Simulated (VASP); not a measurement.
# GaPt (P2_13) in VASP: further runs

GaPt is run at these levels: PBEsol; tasks: single point.

Program: VASP 6.6.1. These are calculated values, not measurements. Logs are shortened: lines on timing, memory, paths and dates and some standing lists are left out, and cuts for length are marked.

**1. The cell of the first run**

The structure is cubic, space group P2_13 (No. 198). The conventional cell has a = 4.922 Å, b = 4.922 Å, c = 4.922 Å, α = 90.00°, β = 90.00°, γ = 90.00°. Ga (site symmetry 3) has 7 Pt at 2.60 to 2.67 Å and 6 Ga at 3.05 Å within 3.4 Å. Pt (site symmetry 3) has 7 Ga at 2.60 to 2.67 Å and 6 Pt at 3.03 Å within 3.4 Å.

**2. Single point, PBEsol**

The input, INCAR:

```
SYSTEM = GaPt
ALGO = Normal ; EDIFF = 1E-7
ENCUT = 520 ; GGA = PS
ISIF = 2 ; ISMEAR = 1
LASPH = .True. ; LCHARG = .False.
LREAL = .False. ; LWAVE = .False.
NBANDS = 56 ; NELM = 60
PREC = Accurate ; SIGMA = 0.15
```

The input, KPOINTS:

```
k-points
0
Gamma
  6 6 6
  0 0 0
```

The input, POSCAR:

```
GaPt
1.0
    4.9218700000      0.0000000000      0.0000000000
    0.0000000000      4.9218700000      0.0000000000
    0.0000000000      0.0000000000      4.9218700000
Ga Pt
4 4
Direct
    0.0929800000      0.0929800000      0.0929800000
    0.4070200000      0.9070200000      0.5929800000
    0.9070200000      0.5929800000      0.4070200000
    0.5929800000      0.4070200000      0.9070200000
    0.3994300000      0.3994300000      0.3994300000
    0.1005700000      0.6005700000      0.8994300000
    0.6005700000      0.8994300000      0.1005700000
    0.8994300000      0.1005700000      0.6005700000
```

Potentials or basis: VASP PAW PBE potentials, release 64 (Ga_d, Pt).

Run with:

```sh
> cat potpaw_PBE.64/Ga_d/POTCAR potpaw_PBE.64/Pt/POTCAR > POTCAR
> mpirun -np 1 vasp_std > vasp.out
```

OUTCAR:

```text
SYSTEM = GaPt
   EDIFF = 1E-7
   ENCUT = 520
   GGA = PS
   ISIF = 2
   ISMEAR = 1
   LASPH = .True.
   LREAL = .False.
   NELM = 60
   PREC = Accurate

 ion  position               nearest neighbor table
   1  0.093  0.093  0.093-   6 2.60   7 2.60   8 2.60   5 2.61   6 2.67   8 2.67   7 2.67
   2  0.407  0.907  0.593-   5 2.60   7 2.60   8 2.60   6 2.61   7 2.67   5 2.67   8 2.67
   3  0.907  0.593  0.407-   5 2.60   6 2.60   8 2.60   7 2.61   8 2.67   6 2.67   5 2.67
   4  0.593  0.407  0.907-   5 2.60   6 2.60   7 2.60   8 2.61   6 2.67   5 2.67   7 2.67
   5  0.399  0.399  0.399-   2 2.60   3 2.60   4 2.60   1 2.61   2 2.67   4 2.67   3 2.67   6 3.03
                             8 3.03   6 3.03   8 3.03   7 3.03   7 3.03
   6  0.101  0.601  0.899-   1 2.60   3 2.60   4 2.60   2 2.61   3 2.67   1 2.67   4 2.67   5 3.03
                             5 3.03   7 3.03   7 3.03   8 3.03   8 3.03
   7  0.601  0.899  0.101-   1 2.60   2 2.60   4 2.60   3 2.61   4 2.67   2 2.67   1 2.67   6 3.03
                             8 3.03   8 3.03   6 3.03   5 3.03   5 3.03
   8  0.899  0.101  0.601-   1 2.60   2 2.60   3 2.60   4 2.61   2 2.67   1 2.67   3 2.67   5 3.03
                             7 3.03   7 3.03   5 3.03   6 3.03   6 3.03

  LATTYP: Found a simple cubic cell.
 ALAT       =     4.9218700000

  Lattice vectors:

 A1 = (   4.9218700000,   0.0000000000,   0.0000000000)
 A2 = (   0.0000000000,   4.9218700000,   0.0000000000)
 A3 = (   0.0000000000,   0.0000000000,   4.9218700000)

Analysis of symmetry for initial positions (statically):
=====================================================================
 Subroutine PRICEL returns:
 Original cell was already a primitive cell.

 Routine SETGRP: Setting up the symmetry group for a
 simple cubic supercell.

 Subroutine GETGRP returns: Found 12 space group operations
 (whereof  3 operations were pure point group operations)
 out of a pool of 48 trial point group operations.

The static configuration has the point symmetry C_3 .
 The point group associated with its full space group is T   .

Analysis of symmetry for dynamics (positions and initial velocities):
=====================================================================
 Subroutine PRICEL returns:
 Original cell was already a primitive cell.

 Routine SETGRP: Setting up the symmetry group for a
 simple cubic supercell.

 Subroutine GETGRP returns: Found 12 space group operations
 (whereof  3 operations were pure point group operations)
 out of a pool of 48 trial point group operations.

The dynamic configuration has the point symmetry C_3 .
 The point group associated with its full space group is T   .

 Subroutine INISYM returns: Found 12 space group operations
 (whereof  3 operations are pure point group operations),
 and found     1 'primitive' translations

----------------------------------------------------------------------------------------

                                     Primitive cell

  volume of cell :     119.2313

  direct lattice vectors                    reciprocal lattice vectors
     4.921870000  0.000000000  0.000000000     0.203174810  0.000000000  0.000000000
     0.000000000  4.921870000  0.000000000     0.000000000  0.203174810  0.000000000
     0.000000000  0.000000000  4.921870000     0.000000000  0.000000000  0.203174810

  length of vectors
     4.921870000  4.921870000  4.921870000     0.203174810  0.203174810  0.203174810

  position of ions in fractional coordinates (direct lattice)
     0.092980000  0.092980000  0.092980000
     0.407020000  0.907020000  0.592980000
     0.907020000  0.592980000  0.407020000
     0.592980000  0.407020000  0.907020000
     0.399430000  0.399430000  0.399430000
     0.100570000  0.600570000  0.899430000
     0.600570000  0.899430000  0.100570000
     0.899430000  0.100570000  0.600570000

  ion indices of the primitive-cell ions
   primitive index   ion index
                 1           1
                 2           2
                 3           3
                 4           4
                 5           5
                 6           6
                 7           7
                 8           8

----------------------------------------------------------------------------------------

 KPOINTS: k-points

Automatic generation of k-mesh.
 Grid dimensions read from file:
 generate k-points for:    6    6    6

 Generating k-lattice:

  Cartesian coordinates                     Fractional coordinates (reciprocal lattice)
     0.033862468  0.000000000  0.000000000     0.166666667  0.000000000  0.000000000
     0.000000000  0.033862468  0.000000000     0.000000000  0.166666667  0.000000000
     0.000000000  0.000000000  0.033862468     0.000000000  0.000000000  0.166666667

  Length of vectors
     0.033862468  0.033862468  0.033862468

  Shift w.r.t. Gamma in fractional coordinates (k-lattice)
     0.000000000  0.000000000  0.000000000

 Subroutine IBZKPT returns following result:
 ===========================================

 Found     24 irreducible k-points:

 Following reciprocal coordinates:
            Coordinates               Weight
  0.000000  0.000000  0.000000      1.000000
  0.166667  0.000000  0.000000      6.000000
  0.333333  0.000000  0.000000      6.000000
  0.500000  0.000000  0.000000      3.000000
  0.166667  0.166667  0.000000     12.000000
  0.333333  0.166667  0.000000     12.000000
[... 16 lines left out ...]
  0.500000  0.500000  0.333333      6.000000
  0.500000  0.500000  0.500000      1.000000
   k-points           NKPTS =     24   k-points in BZ     NKDIM =     24   number of bands    NBANDS=     56
   number of dos      NEDOS =    301   number of ions     NIONS =      8
   total plane-waves  NPLWV =  64000
   dimension x,y,z NGX =    40 NGY =   40 NGZ =   40
   dimension x,y,z NGXF=    80 NGYF=   80 NGZF=   80
   ions per type =               4   4
   NGX,Y,Z   is equivalent  to a cutoff of  13.51, 13.51, 13.51 a.u.
   NGXF,Y,Z  is equivalent  to a cutoff of  27.02, 27.02, 27.02 a.u.
 SYSTEM =  GaPt
   PREC   = accura    normal or accurate (medium, high low for compatibility)
   ISTART =      0    job   : 0-new  1-cont  2-samecut
   ICHARG =      2    charge: 1-file 2-atom 10-const
   ISPIN  =      1    spin polarized calculation?
   LNONCOLLINEAR =      F non collinear calculations
   LSORBIT =      F    spin-orbit coupling
   LASPH  =      T    aspherical Exc in radial PAW
   ENCUT  =  520.0 eV  38.22 Ry    6.18 a.u.   9.15  9.15  9.15*2*pi/ulx,y,z
   NELM   =     60;   NELMIN=  2; NELMDL= -5     # of ELM steps
   EDIFF  = 0.1E-06   stopping-criterion for ELM
   LREAL  =      F    real-space projection
   EDIFFG = 0.1E-05   stopping-criterion for IOM
   NSW    =      0    number of steps for IOM
   IBRION =     -1    ionic relax: 0-MD 1-quasi-New 2-CG
   NFREE  =      0    steps in history (QN), initial steepest desc. (CG)
   ISIF   =      2    stress and relaxation
   ISYM   =      2    0-nonsym 1-usesym 2-fastsym
   POTIM  = 0.5000    time-step for ionic-motion
   TEBEG  =    0.0;   TEEND  =   0.0 temperature during run
   PSTRESS=    0.0 pullay stress
   NELECT =      92.0000    total number of electrons
   NUPDOWN=      -1.0000    fix difference up-down
   EMIN   =  10.00;   EMAX   =-10.00  energy-range for DOS
   EFERMI =   0.00;   METHOD = LEGACY
   ISMEAR =     1;   SIGMA  =   0.15  broadening in eV -4-tet -1-fermi 0-gaus
   EFERMI_NEDOS =   21; number of points for ismear=-14 and -15
   IALGO  =     38    algorithm
   IMIX   =      4    mixing-type and parameters
     AMIX     =   0.40;   BMIX     =  1.00
     AMIX_MAG =   1.60;   BMIX_MAG =  1.00
  volume/ion in A,a.u.               =      14.90       100.58
  Fermi-wavevector in a.u.,A,eV,Ry     =   1.501553  2.837524 30.676526  2.254661
  Thomas-Fermi vector in A             =   2.612909
   LORBIT       =      0    0 simple, 1 ext, 2 COOP (PROOUT), +10 PAW based schemes
   GGA     = PS    functional components
   LHFCALC =     F    Hartree Fock is set to
   AEXX    =    0.0000 exact exchange contribution
   IVDW    =     0    specifies the selected vdW correction
   LEPSILON=     F    determine dielectric tensor
   LRPA    =     F    only Hartree local field effects (RPA)
 non-spin polarized calculation
 Methfessel and Paxton  Order N= 1 SIGMA  =   0.15
  energy-cutoff  :      520.00
  volume of cell :      119.23
 maximum number of plane-waves:      3235
 NGX is ok and might be reduce to    40
   NGX = 19   NGY = 19   NGZ = 19

 number of electron      92.0000030 magnetization

 Free energy of the ion-electron system (eV)
  ---------------------------------------------------
  ext. energy  EPLUGINS =         0.00000000
  ---------------------------------------------------
  free energy    TOTEN  =       -46.54848965 eV

  energy without entropy =      -46.54414187  energy(sigma->0) =      -46.54704039

 E-fermi :   9.5773     XC(G=0): -13.0322

 val. band max:        9.5132096341   @ k =   0.1667   0.1667   0.1667
 cond. band min:       9.5831702310   @ k =   0.1667   0.1667   0.1667
 fundamental gap:      0.0699605970
 Fermi energy:         9.5772740593

 k-point     1 :       0.0000    0.0000    0.0000
  band No.  band energies     occupation
      1      -5.4731      2.00000
      2      -5.4731      2.00000
      3      -5.4731      2.00000
      4      -5.4573      2.00000
      5      -5.4573      2.00000
      6      -5.4573      2.00000
[... 48 lines left out ...]
     55      14.3771      0.00000
     56      14.3771      0.00000

 k-point     2 :       0.1667    0.0000    0.0000
  band No.  band energies     occupation
      1      -5.4849      2.00000
      2      -5.4797      2.00000
      3      -5.4675      2.00000
      4      -5.4602      2.00000
      5      -5.4578      2.00000
      6      -5.4406      2.00000
[... 48 lines left out ...]
     55      14.6507      0.00000
     56      15.2767      0.00000
[... 1237 lines left out ...]
     55      16.5225      0.00000
     56      16.5225      0.00000

 k-point    24 :       0.5000    0.5000    0.5000
  band No.  band energies     occupation
      1      -5.4656      2.00000
      2      -5.4656      2.00000
      3      -5.4656      2.00000
      4      -5.4656      2.00000
      5      -5.4381      2.00000
      6      -5.4381      2.00000
[... 48 lines left out ...]
     55      16.5436      0.00000
     56      16.5436      0.00000

------------------------ aborting loop because EDIFF is reached ----------------------------------------

  FORCE on cell =-STRESS in cart. coord.  units (eV):
  Direction    XX          YY          ZZ          XY          YZ          ZX
  --------------------------------------------------------------------------------------
  -------------------------------------------------------------------------------------
  Total       -1.6488860     -1.6488860     -1.6488860     -0.0000000      0.0000000      0.0000000
  in kB      -22.1569915    -22.1569915    -22.1569915     -0.0000000      0.0000000      0.0000000
  external PRESSURE =     -22.1569915 kB  Pullay stress =       0.0000000 kB

 VOLUME and BASIS-vectors are now :
 -----------------------------------------------------------------------------
  energy-cutoff  :      520.00
  volume of cell :      119.23
      direct lattice vectors                 reciprocal lattice vectors
     4.921870000  0.000000000  0.000000000     0.203174810  0.000000000  0.000000000
     0.000000000  4.921870000  0.000000000     0.000000000  0.203174810  0.000000000
     0.000000000  0.000000000  4.921870000     0.000000000  0.000000000  0.203174810

 POSITION                                       TOTAL-FORCE (eV/Angst)
 -----------------------------------------------------------------------------------
      0.45764      0.45764      0.45764         0.006331      0.006331      0.006331
      2.00330      4.46423      2.91857        -0.006331     -0.006331      0.006331
      4.46423      2.91857      2.00330        -0.006331      0.006331     -0.006331
      2.91857      2.00330      4.46423         0.006331     -0.006331     -0.006331
      1.96594      1.96594      1.96594        -0.029103     -0.029103     -0.029103
      0.49499      2.95593      4.42688         0.029103      0.029103     -0.029103
      2.95593      4.42688      0.49499         0.029103     -0.029103      0.029103
      4.42688      0.49499      2.95593        -0.029103      0.029103      0.029103
 -----------------------------------------------------------------------------------
    total drift:                                0.000000      0.000000      0.000000

  FREE ENERGIE OF THE ION-ELECTRON SYSTEM (eV)
  ---------------------------------------------------
  free  energy   TOTEN  =       -46.5484896505 eV

  energy  without entropy=      -46.5441418661  energy(sigma->0) =      -46.54704039
```

It took 3.8 min on 1 thread of Intel Xeon Platinum 8259CL at 2.50GHz (Skylake/Cascade Lake), shared host; peak memory 0.31 GiB.

What came out:

* Free energy: -46.5485 eV
* Pressure: -2.2 GPa
* Largest force: 0.050 eV/Å
* Band gap on the k mesh: zero (bands 46 and 47 overlap by 1.20 eV)

Forces on the atoms (eV/Å):
```
Ga   0.006  0.006  0.006
Ga  -0.006 -0.006  0.006
Ga  -0.006  0.006 -0.006
Ga   0.006 -0.006 -0.006
Pt  -0.029 -0.029 -0.029
Pt   0.029  0.029 -0.029
Pt   0.029 -0.029  0.029
Pt  -0.029  0.029  0.029
```

Levels at points of the mesh, in eV from the Fermi level:
```tsv
k point	band 43	band 44	band 45	band 46	band 47	band 48	band 49	band 50
(0.00, 0.00, 0.00)	-1.56	-1.56	-0.29	-0.29	-0.29	3.10	3.10	3.10
(0.50, 0.00, 0.00)	-1.55	-1.55	-0.75	-0.75	1.19	1.19	1.85	1.85
(0.50, 0.50, 0.00)	-2.12	-2.12	0.27	0.27	0.71	0.71	2.43	2.43
(0.50, 0.50, 0.50)	-2.35	-2.35	-0.93	-0.93	-0.93	-0.93	5.47	5.47
```

Caveat: the PAW data sets were made with another functional, which shifts forces and pressure a little; spin-orbit coupling is left out, which moves the levels of the heavy elements.

**3. Single point, PBEsol**

This run uses another cell than the first one, of 15.20 Å³/atom.

The input, INCAR:

```
PREC = Accurate
ENCUT = 520
EDIFF = 1E-6
ISMEAR = 1
SIGMA = 0.15
LREAL = False
LASPH = True
NELM = 80
ALGO = Normal
ISIF = 2
LWAVE = False
LCHARG = False
GGA = PS
NBANDS = 56
```

The input, KPOINTS:

```
regular mesh
0
Gamma
  6 6 6
```

Edit POSCAR of step 2 so:

```diff
@@ -2,5 +2,5 @@
 1.0
-    4.9218700000      0.0000000000      0.0000000000
-    0.0000000000      4.9218700000      0.0000000000
-    0.0000000000      0.0000000000      4.9218700000
+    4.9544661155      0.0000000000      0.0000000000
+    0.0000000000      4.9544661155      0.0000000000
+    0.0000000000      0.0000000000      4.9544661155
 Ga Pt
```

Potentials or basis: VASP PAW PBE potentials, release 64 (Ga_d, Pt).

Run with:

```sh
> cat potpaw_PBE.64/Ga_d/POTCAR potpaw_PBE.64/Pt/POTCAR > POTCAR
> mpirun -np 1 vasp_std > vasp.out
```

Run time: 2.2 min. Hardware: 1 thread of Intel Xeon Platinum 8259CL at 2.50GHz (Skylake/Cascade Lake), shared host; peak memory 0.31 GiB.

It converged, with:

* Free energy: -46.4899 eV
* Pressure: -5.8 GPa
* Largest force: 0.071 eV/Å
* Band gap on the k mesh: zero (bands 46 and 47 overlap by 1.20 eV)

Forces in eV/Å, atoms in the order of the input:
```
Ga  -0.008 -0.008 -0.008
Ga   0.008  0.008 -0.008
Ga   0.008 -0.008  0.008
Ga  -0.008  0.008  0.008
Pt  -0.041 -0.041 -0.041
Pt   0.041  0.041 -0.041
Pt   0.041 -0.041  0.041
Pt  -0.041  0.041  0.041
```

Levels at points of the mesh, in eV from the Fermi level:
| k point | band 43 | band 44 | band 45 | band 46 | band 47 | band 48 | band 49 | band 50 |
| --- | --- | --- | --- | --- | --- | --- | --- | --- |
| (0.00, 0.00, 0.00) | -1.53 | -1.53 | -0.30 | -0.30 | -0.30 | 3.02 | 3.02 | 3.02 |
| (0.50, 0.00, 0.00) | -1.51 | -1.51 | -0.74 | -0.74 | 1.15 | 1.15 | 1.79 | 1.79 |
| (0.50, 0.50, 0.00) | -2.07 | -2.07 | 0.28 | 0.28 | 0.67 | 0.67 | 2.36 | 2.36 |
| (0.50, 0.50, 0.50) | -2.30 | -2.30 | -0.92 | -0.92 | -0.92 | -0.92 | 5.39 | 5.39 |

Caveat: the cell stands under tension; the PAW data sets were made with another functional, which shifts forces and pressure a little; spin-orbit coupling is left out, which moves the levels of the heavy elements.

The gap in the log of VASP goes by the Fermi energy; the results here count the filled bands.